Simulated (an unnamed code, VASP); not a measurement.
## Cross-check of Li27HF26 (H_F) between VASP and the unnamed code

Wanted: the spread between two codes on one cell, functional and k mesh. Of the first pair: The structure shown is the start of the unnamed-code relaxation below; VASP solves that cell, so the two are compared at the walk's first step.

Calculated with the unnamed code; plane waves, with VASP 6.6.1 beside it; HSE06.

## (1) The starting structure

The cell holds 54 atoms: 27 Li, 26 F and 1 H. Its edges and angles: a = 8.499 Å, b = 8.499 Å, c = 8.499 Å, α = 60.0°, β = 60.0°, γ = 60.0°. It derives from LiF (LiF (Fm-3m)). Nearest the centre at fractional (0.500, 0.500, 0.500): H54 at 0.01 Å, Li23 at 2.20 Å, Li17 at 2.20 Å, Li26 at 2.20 Å, Li15 at 2.21 Å, Li24 at 2.21 Å, Li18 at 2.21 Å, F40 at 2.77 Å. The cell carries charge +1.

Structure file:

```cif
data_structure
_symmetry_space_group_name_H-M 'P 1'
_symmetry_Int_Tables_number 1
_cell_length_a 8.4993
_cell_length_b 8.4993
_cell_length_c 8.4993
_cell_angle_alpha 60.000
_cell_angle_beta 60.000
_cell_angle_gamma 60.000
_cell_volume 434.14
loop_
_atom_site_label
_atom_site_type_symbol
_atom_site_fract_x
_atom_site_fract_y
_atom_site_fract_z
_atom_site_occupancy
Li1 Li 0.99960 0.00001 0.00092 1
Li2 Li 0.99959 0.00003 0.33392 1
Li3 Li 0.99962 0.99990 0.66806 1
Li4 Li 0.99966 0.33289 0.00095 1
Li5 Li 0.00040 0.33310 0.33398 1
Li6 Li 0.99966 0.33289 0.66811 1
Li7 Li 0.99959 0.66698 0.00095 1
Li8 Li 0.99965 0.66716 0.33377 1
Li9 Li 0.99881 0.66693 0.66790 1
Li10 Li 0.33254 0.00007 0.00095 1
Li11 Li 0.33269 0.00085 0.33391 1
Li12 Li 0.33253 0.00005 0.66800 1
Li13 Li 0.33275 0.33305 0.00164 1
Li14 Li 0.33265 0.33302 0.33393 1
Li15 Li 0.31614 0.31656 0.68436 1
Li16 Li 0.33253 0.66706 0.00098 1
Li17 Li 0.31601 0.68348 0.31754 1
Li18 Li 0.31622 0.68349 0.68438 1
Li19 Li 0.66660 0.00002 0.00094 1
Li20 Li 0.66672 0.00006 0.33377 1
Li21 Li 0.66657 0.99917 0.66783 1
Li22 Li 0.66667 0.33285 0.00092 1
Li23 Li 0.68299 0.31657 0.31744 1
Li24 Li 0.68316 0.31653 0.68434 1
Li25 Li 0.66648 0.66701 0.00022 1
Li26 Li 0.68300 0.68348 0.31763 1
Li27 Li 0.66661 0.66699 0.66788 1
F28 F 0.16594 0.16637 0.16728 1
F29 F 0.16586 0.16643 0.50200 1
F30 F 0.16394 0.16428 0.83667 1
F31 F 0.16599 0.50106 0.16726 1
F32 F 0.17248 0.49997 0.50095 1
F33 F 0.17238 0.50003 0.82817 1
F34 F 0.16391 0.83575 0.16521 1
F35 F 0.17240 0.82726 0.50093 1
F36 F 0.16392 0.83569 0.83665 1
F37 F 0.50063 0.16638 0.16727 1
F38 F 0.49964 0.17282 0.50086 1
F39 F 0.49967 0.17279 0.82814 1
F40 F 0.49954 0.50003 0.17384 1
F41 F 0.49967 0.50001 0.82804 1
F42 F 0.49959 0.82726 0.17369 1
F43 F 0.49960 0.82724 0.50095 1
F44 F 0.49862 0.83364 0.83458 1
F45 F 0.83534 0.16432 0.16522 1
F46 F 0.82686 0.17271 0.50089 1
F47 F 0.83537 0.16433 0.83665 1
F48 F 0.82681 0.50004 0.17370 1
F49 F 0.82659 0.50003 0.50095 1
F50 F 0.83326 0.49893 0.83461 1
F51 F 0.83530 0.83569 0.16518 1
F52 F 0.83331 0.83361 0.49990 1
F53 F 0.83326 0.83371 0.83457 1
H54 H 0.49917 0.50014 0.50108 1
```

## (2) the unnamed code: relaxation, HSE06

The unnamed code runs on its PAW soft_1 files.

The two programs are compared at the cell with which this relaxation starts, whose forces are those of its first step.

Input file input.yaml:

```yaml
crystal:
  checkpoint: "../qp1_M1.relax.run"
  host: checkpoint
total_charge: 1
basis:
  ecutwfc: 420
  xc_grid: 2
hamiltonian:
  xc: hse06
  pseudopotentials: { kind: paw, paw: { folder: soft_1 } }
kpoints:
  mp_grid: { grid: [1, 1, 1] }
magnetization:
  spin_polarized: true
  initial_magnetization: 1
  spin_locking: { lock_magnetization: hard }
scf:
  occupations: { method: fixed }
  max_iter: 80
output:
  forces: true
  charged_corrections:
    epsilon: 2.09
    static_epsilon: 9.46
    defect_position: [0.5, 0.5, 0.5]
relax:
  f_tol: 0.03
  max_steps: 40
  escape_saddle: false
checkpoint:
  read: "../qp1_M1.relax.run"
  write: "../qp1_M1.hrelax.run"
  compress: false
  write_wavefunctions: true
  write_every: 100000
```

The run is started by

```bash
> dft run input.yaml --threads 4 --pin off --max-ram 14131MiB --backend cpu --events-out ev --progress --plain --runs-dir out
```

Numbers of over 12 decimals in the logs are rounded to 6 here.

Log:

```text
Warning: checkpoint.read: hamiltonian.xc differs: saved pbesol, current hse06; the SCF iterates under this deck's functional from the saved state
crystal.checkpoint: the structure is that of <dir>, a `relax` run, at its step 5: its result, under pbesol at a charge of 1 e; 54 atoms read, 0 with a starting moment; this deck's functional is hse06; crystal.structure_sha256 for this input is
exact exchange: scf.exx.singularity resolves to wigner_seitz, which cuts the screened interaction at the faces of the exchange supercell's Wigner-Seitz cell, so that each pair interacts once, at the shortest of its separations (the periodic images that this leaves out come, for a point-like exchange hole, to about 0.064 eV on a filled level). The cut falls within the interaction's reach, and what an exchange supercel [...]
Engine: dft, aarch64-unknown-linux-gnu
Pseudopotentials: kind: paw
Pseudopotential: Li, paw, valence charge 3, recommended cutoff 420 eV (normal), soft_1/Li.paw
Pseudopotential: F, paw, valence charge 7, recommended cutoff 420 eV (normal), soft_1/F.paw
Pseudopotential: H, paw, valence charge 1, recommended cutoff 420 eV (normal), soft_1/H.paw
Functional definition: HSE06
  parameter a = 0.25
  parameter omega = 0.11/bohr
  exchange = pbe_x - a*pbe_x_sr(omega) + a*exact_x_sr(omega)
  correlation = pbe_c
davidson cushion auto → on  (no smearing: the cushion is to keep the highest requested band from converging to the state above it; pin scf.eigensolver.cushion to override)
Crystal: 54 atoms, lattice volume = 434.138 Å³
Basis set: ecut = 420 eV, 8441 PW (Γ), exchange–correlation on 120×120×120 points (8 copies of the dense FFT grid, shifted against one another)
Bands: 186, of which v1, the nominal top of the filled ones, is band 132 counted from 1 (131 counted from 0)
Symmetry: 1 space group operations
Space group: P1 (ITA 1), of the structure as read, at distance tolerance 7.6e-5 Å
Magnetic group: BNS 1.1 (UNI 1), of the structure as read, at distance tolerance 7.6e-5 Å
k-points: 1
Non-local potential: Li, projectors of the file, l = 0: 3, l = 1: 2, l = 2: 1
Non-local potential: F, projectors of the file, l = 0: 2, l = 1: 2, l = 2: 1
Non-local potential: H, projectors of the file, l = 0: 2, l = 1: 1
PAW form: soft (Blöchl's): semilocal exchange-correlation on the pseudo side does not see the compensation charge
PAW frozen core: F, regenerated for the run's functional, and the local potential with it (the file was generated under x = pbe(κ = 0.804, μ = 0.219515), c = pbe(β = 0.066725))
PAW one-centre angular grid: Li, 110 points (default); XC on 160 Gauss nodes
PAW one-centre angular grid: F, 110 points (default); XC on 64 Gauss nodes
PAW one-centre angular grid: H, 110 points (default); XC on 64 Gauss nodes
Initial density: read from a saved state, or passed on in memory by an earlier SCF of this step, an earlier step, the calling program or the single point that the run made first
Starting moments: Σ|m| = 1 μB on 54 of 54 sites; this step starts from the density that it was given
Initial wavefunctions: pseudopotential atomic-orbital guess
Functional: x = pbe(κ = 0.804, μ = 0.219515), c = pbe(β = 0.066725), warm-up for x = pbe(κ = 0.804, μ = 0.219515) + 0.25 (exact − pbe) at short range (hse, ω = 0.207870 Å⁻¹), c = pbe(β = 0.066725); HSE06 as pw.x's `hse` composes it (authors' and Libxc's form: `xc: wpbeh`)
iter 1 solved again at ethr=2.26e-4 eV; its pass at ethr=1.00e-1 eV (dr2=5.95e-1 eV) is discarded
SCF iter   1: F=—  HF=-26644.458706 eV  |F-HF|=—  |Δ(HF+E_count)|=         —  Δρ=7.64e-3 (↑7.52e-3 ↓7.64e-3)  dr2=6.06e-1  dr2_m=1.30e-3  M=1.000 μB ∫|m|=1.035 μB  β_m=0.30  ethr=2.26e-4  ⟨swp⟩=9.0  Hψ=2912  notcnv=0  reapply=2
preconditioner: auto → none  [insulator: Δε(μ)=2.976 eV  Ē_g=20.077 eV  n_scr=112 (ndim 8)  ℏωp=25.8 eV  f_vac=0.000]
iter 2 solved again at ethr=1.02e-5 eV; its pass at ethr=2.26e-4 eV (dr2=2.68e-2 eV) is discarded
[...]
--- Charged-cell corrections in eV (Makov–Payne, q = +1.000 e, ε = 9.460) ---
  F (periodic)     = -26643.048126  (uncorrected; the corrections below are reported, never added to it)
  E_corr1          = +0.290309  (monopole, q²α_M/2εL)
  F Makov-Payne    = -26642.757817  (F + E_corr1; no measured alignment; for a localised charge, not one spread in a band: unchecked)
  no potential alignment in this run, which stands beside a crystal: run the host's input off dft write-host-input, and read the two finished runs by dft place-levels (neither reads a slab, a wire or a sheet, whose cell leaves a vacuum)
--- Band table (eV) ---
  k-point 0 ↑: bands = [... 128 lower, -0.8374, -0.7367, -0.7367, -0.7367, 11.0634, 11.8589, 11.8590, 11.8596, ... 33 higher]
  k-point 0 ↓: bands = [... 128 lower, -0.7311, -0.7311, -0.7310, 4.7996, 11.1564, 12.2460, 12.2461, 12.2465, ... 33 higher]
  guard bands above this table: 17 of the run's 186 bands. The solve was not asked for them (output.publish_guard_bands: true or output.eigenvalues: true publishes all)
--- Relaxed structure (3 steps of the walk, 3 accepted, 0 SCFs on fresh bases) ---
  F+E_penalty+E_count = -26643.04812635 eV   max|allowed force component| = 2.846e-3 eV/Å
  atoms:
    - { symbol: Li, position: [-0.000400402, 6.201044064939201e-6, 0.000932866] }
    - { symbol: F, position: [0.165895, 0.166302, 0.167222] }
    - { symbol: Li, position: [-0.000413303, 3.0229772168867283e-5, 0.333988] }
    - { symbol: F, position: [0.165879, 0.166315, 0.502085] }
    - { symbol: Li, position: [-0.000388527, -9.709093619639003e-6, 0.667910] }
    - { symbol: F, position: [0.163876, 0.164279, 0.836672] }
    - { symbol: Li, position: [-0.000403798, 0.333039, 0.000948133] }
    - { symbol: F, position: [0.165885, 0.501169, 0.167229] }
    - { symbol: Li, position: [0.000236188, 0.333133, 0.334059] }
    - { symbol: F, position: [0.172422, 0.500010, 0.500945] }
    - { symbol: Li, position: [-0.000384117, 0.333022, 0.667922] }
    - { symbol: F, position: [0.172414, 0.500013, 0.828129] }
    - { symbol: Li, position: [-0.00040445, 0.666956, 0.00094334] }
    - { symbol: F, position: [0.163872, 0.835746, 0.165203] }
    - { symbol: Li, position: [-0.000394246, 0.667010, 0.333943] }
    - { symbol: F, position: [0.172417, 0.827204, 0.500936] }
    - { symbol: Li, position: [-0.00103296, 0.666881, 0.667826] }
    - { symbol: F, position: [0.163868, 0.835751, 0.836663] }
    - { symbol: Li, position: [0.332626, 1.4846965504355936e-5, 0.000939475] }
    - { symbol: F, position: [0.500748, 0.166309, 0.167222] }
    - { symbol: Li, position: [0.332724, 0.000645084, 0.334047] }
    - { symbol: F, position: [0.499609, 0.172821, 0.500935] }
    - { symbol: Li, position: [0.332642, 1.1320826717731158e-5, 0.667898] }
    - { symbol: F, position: [0.499609, 0.172828, 0.828116] }
    - { symbol: Li, position: [0.332736, 0.333137, 0.00154078] }
    - { symbol: F, position: [0.499602, 0.500022, 0.173761] }
    - { symbol: Li, position: [0.332710, 0.333128, 0.334041] }
    - { symbol: H, position: [0.499588, 0.500018, 0.500934] }
    - { symbol: Li, position: [0.315084, 0.315502, 0.685436] }
    - { symbol: F, position: [0.499596, 0.500015, 0.828125] }
    - { symbol: Li, position: [0.332630, 0.666984, 0.000940757] }
    - { symbol: F, position: [0.499605, 0.827217, 0.173734] }
    - { symbol: Li, position: [0.315070, 0.684516, 0.316438] }
    - { symbol: F, position: [0.499593, 0.827209, 0.500933] }
    - { symbol: Li, position: [0.315105, 0.684531, 0.685455] }
    - { symbol: F, position: [0.498462, 0.833721, 0.834646] }
    - { symbol: Li, position: [0.666558, 2.33403573934865e-6, 0.000932856] }
    - { symbol: F, position: [0.835337, 0.164282, 0.165201] }
    - { symbol: Li, position: [0.666568, 2.8240935763146346e-5, 0.333955] }
    - { symbol: F, position: [0.826806, 0.172807, 0.500921] }
    - { symbol: Li, position: [0.666482, -0.00062076, 0.667810] }
    - { symbol: F, position: [0.835334, 0.164285, 0.836665] }
    - { symbol: Li, position: [0.666580, 0.333035, 0.0009138] }
    - { symbol: F, position: [0.826800, 0.500016, 0.173725] }
    - { symbol: Li, position: [0.684095, 0.315510, 0.316404] }
    - { symbol: F, position: [0.826754, 0.500013, 0.500926] }
    - { symbol: Li, position: [0.684141, 0.315508, 0.685425] }
    - { symbol: F, position: [0.833320, 0.498858, 0.834639] }
    - { symbol: Li, position: [0.666464, 0.666896, 0.000326759] }
    - { symbol: F, position: [0.835333, 0.835746, 0.165197] }
    - { symbol: Li, position: [0.684124, 0.684527, 0.316455] }
    - { symbol: F, position: [0.833322, 0.833712, 0.499782] }
    - { symbol: Li, position: [0.666494, 0.666898, 0.667829] }
    - { symbol: F, position: [0.833319, 0.833728, 0.834639] }
```

Run time: 2.4 min. Hardware: 4 threads of Arm Neoverse V1, shared host; peak memory 1.2 GiB.

## (3) VASP: single point, HSE06, start cell, pair 1

The same cell, functional and mesh now go to VASP, with its own data sets.

Lines of VASP's logs that name or quote its potential files are left out.

The run reads the wave functions of an earlier VASP run, which isn't shown here.

Input file INCAR:

```
SYSTEM = Li27HF26
PREC = Accurate
ENCUT = 650
EDIFF = 1E-06
NELM = 100
ISMEAR = 0
SIGMA = 0.01
LREAL = Auto
ALGO = Normal
LHFCALC = .TRUE.
AEXX = 0.25
GGA = PE
HFSCREEN = 0.208
LASPH = .TRUE.
NELECT = 263
NBANDS = 169
ISPIN = 2
MAGMOM = 0 0 0 0 -0 0 0 0 -0 0 -0 0 -0 -0 0 0 0 0 0 0 -0 0 0 0 -0 0 -0 0 0 0 0 0.01 0.01 0 0.01 0 0 0.01 0.01 0.01 0.01 0.01 0.01 0 0 0.01 0 0.01 0.01 0 0 0 0 0.72
PRECFOCK = Fast
LORBIT = 11
LWAVE = .FALSE.
LCHARG = .FALSE.
ISIF = 2
NUPDOWN = 1
```

Input file POSCAR:

```
Li27HF26
1.0
    0.0000000000      6.0098815534      6.0098815534
    6.0098815534      0.0000000000      6.0098815534
    6.0098815534      6.0098815534      0.0000000000
Li F H
27 26 1
Direct
    0.9996046511      0.0000076541      0.0009213160
    0.9995940852      0.0000272052      0.3339224712
    0.9996211240      0.9999048234      0.6680625840
    0.9996588119      0.3328888402      0.0009513499
    0.0003968464      0.3331020723      0.3339837869
    0.9996601431      0.3328900049      0.6681140825
    0.9995930036      0.6669846925      0.0009451101
    0.9996459165      0.6671599040      0.3337714699
    0.9988140365      0.6669270375      0.6678977721
    0.3325361710      0.0000688865      0.0009520986
    0.3326922473      0.0008497672      0.3339125709
    0.3325314288      0.0000511657      0.6679987724
    0.3327513999      0.3330492427      0.0016422121
    0.3326488188      0.3330178777      0.3339347011
    0.3161439178      0.3165605650      0.6843649851
    0.3325340079      0.6670600684      0.0009778895
    0.3160117189      0.6834791940      0.3175402016
    0.3162153835      0.6834858497      0.6843757175
    0.6665964153      0.0000213815      0.0009372065
    0.6667192131      0.0000641444      0.3337727178
    0.6665670470      0.9991725294      0.6678269720
    0.6666735383      0.3328489892      0.0009188201
    0.6829909148      0.3165697166      0.3174439435
    0.6831577234      0.3165330270      0.6843372808
    0.6664771118      0.6670145600      0.0002188895
    0.6829966553      0.6834791940      0.3176257274
    0.6666050677      0.6669949257      0.6678751427
    0.1659409576      0.1663700842      0.1672774232
    0.1658590092      0.1664292368      0.5020032380
    0.1639429149      0.1642790280      0.8366713146
    0.1659875475      0.5010592094      0.1672624479
    0.1724826839      0.4999666754      0.5009452305
    0.1723811012      0.5000348132      0.8281675697
    0.1639142954      0.8357513298      0.1652086636
    0.1724001531      0.8272588163      0.5009322519
    0.1639227814      0.8356919276      0.8366511811
    0.5006349914      0.1663791526      0.1672696859
    0.4996395475      0.1728209601      0.5008590391
    0.4996734916      0.1727915086      0.8281363710
    0.4995387968      0.5000259944      0.1738398653
    0.4996676679      0.5000149293      0.8280411945
    0.4995895465      0.8272554053      0.1736904448
    0.4995957031      0.8272407627      0.5009501391
    0.4986231381      0.8336365626      0.8345783449
    0.8353444998      0.1643172983      0.1652158185
    0.8268590580      0.1727097266      0.5008877418
    0.8353656317      0.1643259507      0.8366498500
    0.8268096394      0.5000356452      0.1736952702
    0.8265937450      0.5000284071      0.5009512206
    0.8332596833      0.4989302989      0.8346096267
    0.8352979930      0.8356885166      0.1651802937
    0.8333140105      0.8336130181      0.4998984545
    0.8332603489      0.8337097754      0.8345681950
    0.4991744801      0.5001382262      0.5010775126
```

Input file KPOINTS:

```
Automatic mesh
0
Gamma
1 1 1
0 0 0
```

Potentials, in the order of the species: Li_sv, F and H (PBE family, release 64).

The run is started by

```bash
> export OMP_NUM_THREADS=3
> mpirun -np 1 vasp_gam
```

Log:

```text
[banner, memory and clock lines left out]
running    1 mpi-ranks, on    1 nodes
[...]
Offloading initialized ...    1 GPUs detected
[...]
LDA part: xc-table for (Slater+PW92), standard interpolation
 found WAVECAR, reading the header
 POSCAR, INCAR and KPOINTS ok, starting setup
[...]
reading WAVECAR
 the WAVECAR file was read successfully
 initial charge from wavefunction
 entering main loop
       N       E                     dE             d eps       ncg     rms          rms(c)
DAV:   1    -0.303945794838E+03   -0.30395E+03   -0.44331E+00   742   0.840E+00    0.157E+00
DAV:   2    -0.303982630523E+03   -0.36836E-01   -0.49618E-01   936   0.189E+00    0.968E-01
DAV:   3    -0.303966624450E+03    0.16006E-01   -0.44104E-02   832   0.614E-01    0.626E-01
DAV:   4    -0.303963725449E+03    0.28990E-02   -0.54487E-03   856   0.175E-01    0.412E-01
[...]
DAV:  12    -0.303961555801E+03   -0.22776E-05   -0.16526E-06   584   0.474E-03    0.653E-03
DAV:  13    -0.303961557301E+03   -0.14999E-05   -0.87309E-07   560   0.322E-03    0.412E-03
DAV:  14    -0.303961558151E+03   -0.85038E-06   -0.46363E-07   480   0.241E-03
   1 F= -.30396156E+03 E0= -.30396156E+03  d E =-.553425-115  mag=     1.0000
```

From OUTCAR (step 3):

```text
  FREE ENERGIE OF THE ION-ELECTRON SYSTEM (eV)
  ---------------------------------------------------
  free  energy   TOTEN  =      -303.9615581510 eV

  energy  without entropy=     -303.9615581510  energy(sigma->0) =     -303.96155815

 magnetization (x)
# of ion       s       p       d       tot
------------------------------------------
    1        0.000   0.000   0.000   0.000
    2        0.000   0.000   0.000   0.000
    3        0.000   0.000   0.000   0.000
    4        0.000   0.000   0.000   0.000
    5       -0.000  -0.000   0.000  -0.000
    6        0.000   0.000   0.000   0.000
    7        0.000   0.000   0.000   0.000
    8        0.000   0.000   0.000   0.000
    9       -0.000  -0.000   0.000  -0.000
   10        0.000   0.000   0.000   0.000
   11       -0.000  -0.000   0.000  -0.000
   12        0.000   0.000   0.000   0.000
   13       -0.000  -0.000   0.000  -0.000
[...]
--------------------------------------------------
tot          0.390   0.082   0.000   0.472

[... 1 further part left out ...]
```

The run ends at a pressure of -2.33 GPa, with forces up to 0.082 eV/Å.

## (4) Differences

Known differences besides the potentials themselves: exact exchange at q = 0 is treated differently, which shows on coarse meshes; VASP keeps PBE cores, the unnamed code makes them for the functional; fixed occupations in the unnamed code, narrow Gaussian smearing in VASP; the cutoff is 420 eV in the unnamed code and 650 eV in VASP (PREC = Accurate, projectors in real space); VASP takes a coarser grid for exact exchange (PRECFOCK = Fast). Total energies have different zeros and are not compared.

The largest component of a force difference here is 31 meV/Å. Moments aren't recorded for both runs of this pair, so they may hold unlike magnetic states. The cell carries a charge of +1 e against a uniform background, so its pressure also hangs on how the neutralising background is counted, and in a defect's cell a gap may be the spacing between its levels.

## (5) the unnamed code: relaxation, HSE06

This run makes the geometry at which the two programs are then compared.

The structure compared here is the end of the unnamed-code relaxation.

This is the run of step 2 again, met here at its other cell.

[end of part 1 of 2]

[Lines on the potential files, build, host, timing and source positions are cut from VASP's logs without a mark.]

[Logs are printed without paths, hosts, clocks, repeated set-up lines and the standing remarks that a program may print on its own settings, such as how far it seeks lower states.]

[Hosts, paths, dates, database ids (printed as entryN), source tags and the programs' standing remarks are cut or masked in the printed files.]

[VASP runs that did not converge can be left out without a line of their own.]
